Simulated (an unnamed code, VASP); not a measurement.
# Cross-check of TiFe between VASP and the unnamed code, part 2 of 2

One calculation is typed for both programs; each brings its own data sets and cutoff. How far apart do they land? The cell is a member of a volume series, scaled by 0.985 from a relaxed one, so a pressure remains.

VASP 6.6.1 and the unnamed code.

So far. Step 3 (unnamed code: single point, PBEsol, volume scaled by 0.985): The run ends at a pressure of 4.14 GPa.

**4. Comparison**

Known differences besides the potentials themselves: the data sets hold 28 valence electrons in the unnamed code (default PAW (the set named soft_2) files) and 20 in VASP; the cutoff is 420 eV in the unnamed code and 450 eV in VASP; the unnamed code makes its cores anew for this functional, VASP keeps those of its PBE data sets; VASP leaves aspherical gradient terms in its spheres out (LASPH is not set), the unnamed code keeps them. Total energies have different zeros and are not compared.

The two programs side by side:

```
                                        quantity  unnamed  VASP  difference
                                  pressure (GPa)    4.14  3.28       +0.86
pressure without the unnamed code's Pulay correction (GPa)    4.08  3.28       +0.80
```

The unnamed code's pressure holds a Pulay correction of 0.06 GPa; VASP's holds none.

**5. The unnamed code: single point, LDA, volume scaled by 1.015**

A single point gives forces, pressure and levels at one fixed geometry, so differences don't come from the geometry; what else differs is listed under the comparison.

The cell is a member of a volume series, scaled by 1.015 from a relaxed one, so a pressure remains.

Contents of input.yaml:

```yaml
crystal:
  lattice:
    - [2.89783431, 0.0, 0.0]
    - [0.0, 2.89783431, 0.0]
    - [0.0, 0.0, 2.89783431]
  atoms:
    - { symbol: Fe, position: [0.0, 0.0, 0.0], spin: 3.0 }
    - { symbol: Ti, position: [0.5, 0.5, 0.5], spin: 1.0 }
hamiltonian:
  xc: lda
  pseudopotentials: { kind: paw }
magnetization:
  spin_polarized: true
kpoints:
  mp_grid: { grid: [16, 16, 16] }
scf:
  occupations: { method: methfessel_paxton, width: 0.15 }
  n_extra_bands: 8
output:
  forces: true
  stress: true
  eigenvalues: true
```

Command:

```
> dft run input.yaml --threads 2 --pin off --max-ram 4608MiB --backend cpu --events-out ev --progress --plain --runs-dir out
```

Numbers of over 12 decimals in the logs are rounded to 6 here.

What it wrote:

```text
[...]
Crystal: 2 atoms, lattice volume = 24.334 Å³
Basis set: ecut = 420 eV, 461 PW (Γ)
Bands: 22, of which v1, the nominal top of the filled ones, is band 14 counted from 1 (13 counted from 0)
Symmetry: 48 space group operations
[...]
k-points: 165 of 4096
[...]
Starting moments: Σ|m| = 4 μB on 2 of 2 sites
[...]
k-point 1 ↑: bands = [... 10 lower, 14.2692, 17.2368, 17.2368, 17.2625, 19.5840, 19.6592, 21.6165, 21.6165, ... 4 higher]
  k-point 2 ↑: bands = [... 10 lower, 14.4052, 17.2207, 17.2207, 17.3194, 19.4252, 19.7168, 21.2690, 21.2690, ... 4 higher]
  k-point 164 ↓: bands = [... 10 lower, 16.1027, 16.2610, 16.2610, 16.2610, 18.3662, 18.3662, 22.0484, 22.0484, ... 4 higher]
[key lines of the parts left out:]
SCF converged after 14 iterations
Magnetization: 0.0000 μB (14.0000 up, 14.0000 down)
Free energy (F): -6871.338425 eV
Fermi energy:    18.299173 eV
P = ⅓ Tr σ = -2.7663 GPa (-27.663 kbar)
```

Run time: 6.9 s. Hardware: 2 threads of Arm Neoverse V2, shared host; peak memory 0.45 GiB; 13 s of CPU time.

The run ends at a pressure of -2.77 GPa.

**6. VASP: single point, LDA, volume scaled by 1.015**

The same cell, functional (in two slightly different forms), mesh and smearing now go to VASP, with its own data sets and cutoff.

The input asks for a relaxation, which ended at its first step since no free force or stress exceeded the threshold; so it serves as a single point.

Contents of INCAR:

```
SYSTEM = TiFe
PREC = Accurate
ENCUT = 450
EDIFF = 1E-06
NELM = 100
ISMEAR = 1
SIGMA = 0.15
LREAL = .FALSE.
ALGO = Normal
GGA = CA
NBANDS = 17
ISPIN = 2
MAGMOM = 3 1
LMAXMIX = 4
LORBIT = 11
LWAVE = .FALSE.
LCHARG = .FALSE.
KPAR = 4
IBRION = 2
NSW = 30
ISIF = 4
EDIFFG = -0.01
```

Contents of POSCAR:

```
TiFe
1.0
    2.8978343073      0.0000000000      0.0000000000
    0.0000000000      2.8978343073      0.0000000000
    0.0000000000      0.0000000000      2.8978343073
Fe Ti
1 1
Direct
    0.0000000000      0.0000000000      0.0000000000
    0.5000000000      0.5000000000      0.5000000000
```

Contents of KPOINTS:

```
Automatic mesh
0
Gamma
16 16 16
0 0 0
```

Potentials, in the order of the species: Fe and Ti_sv (LDA family, release 64).

Command:

```
> mpirun -np 4 vasp_std
```

What it wrote:

```text
[banner, memory and clock lines left out]
running    4 mpi-ranks, on    1 nodes
[...]
LDA part: xc-table for (Slater(with rela. corr.)+CA(PZ))
 , standard interpolation
 POSCAR, INCAR and KPOINTS ok, starting setup
[...]
entering main loop
       N       E                     dE             d eps       ncg     rms          rms(c)
DAV:   1     0.147904768912E+03    0.14790E+03   -0.95314E+03 11644   0.142E+03
DAV:   2    -0.744183753165E+01   -0.15535E+03   -0.14974E+03 11499   0.337E+02
DAV:   3    -0.195137080291E+02   -0.12072E+02   -0.11876E+02 17632   0.896E+01
DAV:   4    -0.200593070014E+02   -0.54560E+00   -0.54302E+00 13803   0.148E+01
[...]
DAV:  15    -0.189132301041E+02    0.12203E-05   -0.74015E-06 12577   0.262E-02    0.175E-02
DAV:  16    -0.189132288601E+02    0.12440E-05   -0.21535E-06  8971   0.138E-02    0.411E-03
DAV:  17    -0.189132289767E+02   -0.11656E-06   -0.40912E-07  6093   0.673E-03
   1 F= -.18913229E+02 E0= -.18913495E+02  d E =-.189132E+02  mag=     0.0000
[...]
reached required accuracy - stopping structural energy minimisation
```

From OUTCAR (step 6):

```text
  Total       -0.5023237     -0.5023237     -0.5023237     -0.0000000      0.0000000     -0.0000000
  in kB      -33.0730004    -33.0730004    -33.0730004     -0.0000000      0.0000000     -0.0000000
  external PRESSURE =     -33.0730004 kB  Pullay stress =       0.0000000 kB

 POSITION                                       TOTAL-FORCE (eV/Angst)
 -----------------------------------------------------------------------------------
      0.00000      0.00000      0.00000         0.000000      0.000000      0.000000
      1.44892      1.44892      1.44892         0.000000      0.000000      0.000000
 -----------------------------------------------------------------------------------
    total drift:                               -0.000000      0.000000      0.000000

  FREE ENERGIE OF THE ION-ELECTRON SYSTEM (eV)
  ---------------------------------------------------
  free  energy   TOTEN  =       -18.9132289767 eV

  energy  without entropy=      -18.9140270519  energy(sigma->0) =      -18.91349500

 magnetization (x)
# of ion       s       p       d       tot
------------------------------------------
    1       -0.000  -0.000  -0.000  -0.000
    2        0.000   0.000   0.000   0.000
--------------------------------------------------
tot          0.000  -0.000  -0.000   0.000

[... 2 parts as in an earlier step ...]

[... 2 further parts left out ...]
[key lines of the parts left out:]
E-fermi :   8.9142
```

**7. Differences**

What differs besides the data sets and the points named for the pairs above, as far as they apply: the two LDA forms differ slightly; VASP's log shows a relativistic correction to its local exchange, the unnamed code's none. Total energies have different zeros and are not compared.

Both answers:

```
                                        quantity  unnamed  VASP  difference
                                  pressure (GPa)   -2.77  -3.31       +0.54
pressure without the unnamed code's Pulay correction (GPa)   -2.91  -3.31       +0.40
```

The unnamed code's pressure holds a Pulay correction of 0.14 GPa; VASP's holds none.

**8. VASP: single point, PBE, volume scaled by 0.985**

A single point gives forces, pressure and levels at one fixed geometry, so differences don't come from the geometry; what else differs is listed under the comparison. The cell compared in this pair holds 25.28 Å³, against 24.33 Å³ for the pair before.

The input asks for a relaxation, which ended at its first step since no free force or stress exceeded the threshold; so it serves as a single point.

Edit INCAR of step 6 so:

```diff
@@ -9,3 +9,3 @@
 ALGO = Normal
-GGA = CA
+GGA = PE
 NBANDS = 17
```

Contents of POSCAR:

```
TiFe
1.0
    2.9348448559      0.0000000000      0.0000000000
    0.0000000000      2.9348448559      0.0000000000
    0.0000000000      0.0000000000      2.9348448559
Fe Ti
1 1
Direct
    0.0000000000      0.0000000000      0.0000000000
    0.5000000000      0.5000000000      0.5000000000
```

KPOINTS is that of step 6.

Potentials, in the order of the species: Fe and Ti_sv (PBE family, release 64).

Command:

```
> mpirun -np 4 vasp_std
```

What it wrote:

```text
[banner, memory and clock lines left out]
running    4 mpi-ranks, on    1 nodes
[...]
LDA part: xc-table for (Slater+PW92), standard interpolation
 POSCAR, INCAR and KPOINTS ok, starting setup
[...]
entering main loop
       N       E                     dE             d eps       ncg     rms          rms(c)
DAV:   1     0.153305564439E+03    0.15331E+03   -0.95593E+03 11476   0.140E+03
DAV:   2    -0.497837489428E+01   -0.15828E+03   -0.15292E+03 11753   0.339E+02
DAV:   3    -0.174781857368E+02   -0.12500E+02   -0.12309E+02 17588   0.896E+01
DAV:   5    -0.180194976801E+02   -0.19409E-01   -0.19404E-01 14855   0.273E+00    0.188E+01
[...]
DAV:  15    -0.169217694082E+02   -0.27723E-05   -0.73192E-05 15679   0.744E-02    0.154E-02
DAV:  16    -0.169217711099E+02   -0.17018E-05   -0.10268E-05 14028   0.255E-02    0.718E-03
DAV:  17    -0.169217716802E+02   -0.57029E-06   -0.23988E-06  6077   0.130E-02
   1 F= -.16921772E+02 E0= -.16922116E+02  d E =-.169218E+02  mag=     0.0001
[...]
reached required accuracy - stopping structural energy minimisation
```

From OUTCAR (step 8):

```text
  Total        0.4707986      0.4707986      0.4707986     -0.0000000      0.0000000      0.0000000
  in kB       29.8394154     29.8394154     29.8394154     -0.0000000      0.0000000      0.0000000
  external PRESSURE =      29.8394154 kB  Pullay stress =       0.0000000 kB

 POSITION                                       TOTAL-FORCE (eV/Angst)
 -----------------------------------------------------------------------------------
      0.00000      0.00000      0.00000         0.000000      0.000000      0.000000
      1.46742      1.46742      1.46742         0.000000      0.000000      0.000000
 -----------------------------------------------------------------------------------
    total drift:                               -0.000000      0.000000      0.000000

  FREE ENERGIE OF THE ION-ELECTRON SYSTEM (eV)
  ---------------------------------------------------
  free  energy   TOTEN  =       -16.9217716802 eV

  energy  without entropy=      -16.9228036485  energy(sigma->0) =      -16.92211567

 magnetization (x)
# of ion       s       p       d       tot
------------------------------------------
    1        0.000  -0.000   0.002   0.002
    2       -0.000  -0.000  -0.001  -0.001
--------------------------------------------------
tot         -0.000  -0.000   0.001   0.001

[... 2 parts as in an earlier step ...]

[... 2 further parts left out ...]
[key lines of the parts left out:]
E-fermi :   8.7008
```

**9. The unnamed code: single point, PBE, volume scaled by 0.985**

The same cell, functional, mesh and smearing now go to the unnamed code, which takes its cutoff from its data sets.

The cell is a member of a volume series, scaled by 0.985 from a relaxed one, so a pressure remains.

input.yaml, the sections that differ from step 5:

```yaml
crystal:
  lattice:
    - [2.93484486, 0.0, 0.0]
    - [0.0, 2.93484486, 0.0]
    - [0.0, 0.0, 2.93484486]
  atoms:
    - { symbol: Fe, position: [0.0, 0.0, 0.0], spin: 3.0 }
    - { symbol: Ti, position: [0.5, 0.5, 0.5], spin: 1.0 }
hamiltonian:
  xc: pbe
  pseudopotentials: { kind: paw }
output:
  forces: true
  stress: true
  eigenvalues: true
  write_density: true
  write_potential: true
  elf: true
  volumetric_format: npy
# magnetization, kpoints, scf: as in step 5
```

Command:

```
> dft run input.yaml --threads 2 --pin off --max-ram 4608MiB --backend cpu --events-out ev --progress --plain --runs-dir out
```

What it wrote:

```text
[...]
Crystal: 2 atoms, lattice volume = 25.279 Å³
Basis set: ecut = 420 eV, 485 PW (Γ), exchange–correlation on 40×40×40 points (8 copies of the dense FFT grid, shifted against one another)
Bands: 22, of which v1, the nominal top of the filled ones, is band 14 counted from 1 (13 counted from 0)
Symmetry: 48 space group operations
[...]
k-point 1 ↑: bands = [... 10 lower, 14.0737, 16.8297, 16.8297, 16.8541, 19.1453, 19.2156, 21.0238, 21.0238, ... 4 higher]
  k-point 2 ↑: bands = [... 10 lower, 14.1961, 16.8131, 16.8131, 16.9069, 18.9957, 19.2680, 20.6972, 20.6972, ... 4 higher]
  k-point 164 ↓: bands = [... 10 lower, 15.6948, 15.9101, 15.9101, 15.9101, 17.9908, 17.9908, 21.4764, 21.4764, ... 4 higher]
[key lines of the parts left out:]
SCF converged after 17 iterations
Magnetization: 0.0000 μB (14.0000 up, 14.0000 down)
Free energy (F): -6981.001912 eV
Fermi energy:    17.895082 eV
P = ⅓ Tr σ = 3.8921 GPa (38.921 kbar)
```

Elapsed: 9.1 s, on 2 threads; peak memory 0.46 GiB; 18 s of CPU time.

The run ends at a pressure of 3.89 GPa.

**10. Comparison**

The two programs side by side:

```
                                        quantity  unnamed  VASP  difference
                                  pressure (GPa)    3.89  2.98       +0.91
pressure without the unnamed code's Pulay correction (GPa)    3.84  2.98       +0.86
```

The unnamed code's pressure holds a Pulay correction of 0.05 GPa; VASP's holds none.

**11. Results**

```yaml
difference_in_pressure_single_point_pbesol_volume_scaled_by_0p985: 0.86 GPa
difference_in_pressure_single_point_lda_volume_scaled_by_1p015: 0.54 GPa
difference_in_pressure_single_point_pbe_volume_scaled_by_0p985: 0.91 GPa
```

In words: The difference in pressure is 0.91 GPa (single point, PBE, volume scaled by 0.985), within the 1 GPa picked in this series as the mark of a large difference. 3 further runs of this series are not shown here. How closely two codes agree says nothing of how well the functional describes the real material.

[Lines on the potential files, build, host, timing and source positions are cut from VASP's logs without a mark.]

[Logs are printed without paths, hosts, clocks, repeated set-up lines and the standing remarks that a program may print on its own settings, such as how far it seeks lower states.]

[Hosts, paths, dates, database ids (printed as entryN), source tags and the programs' standing remarks are cut or masked in the printed files.]
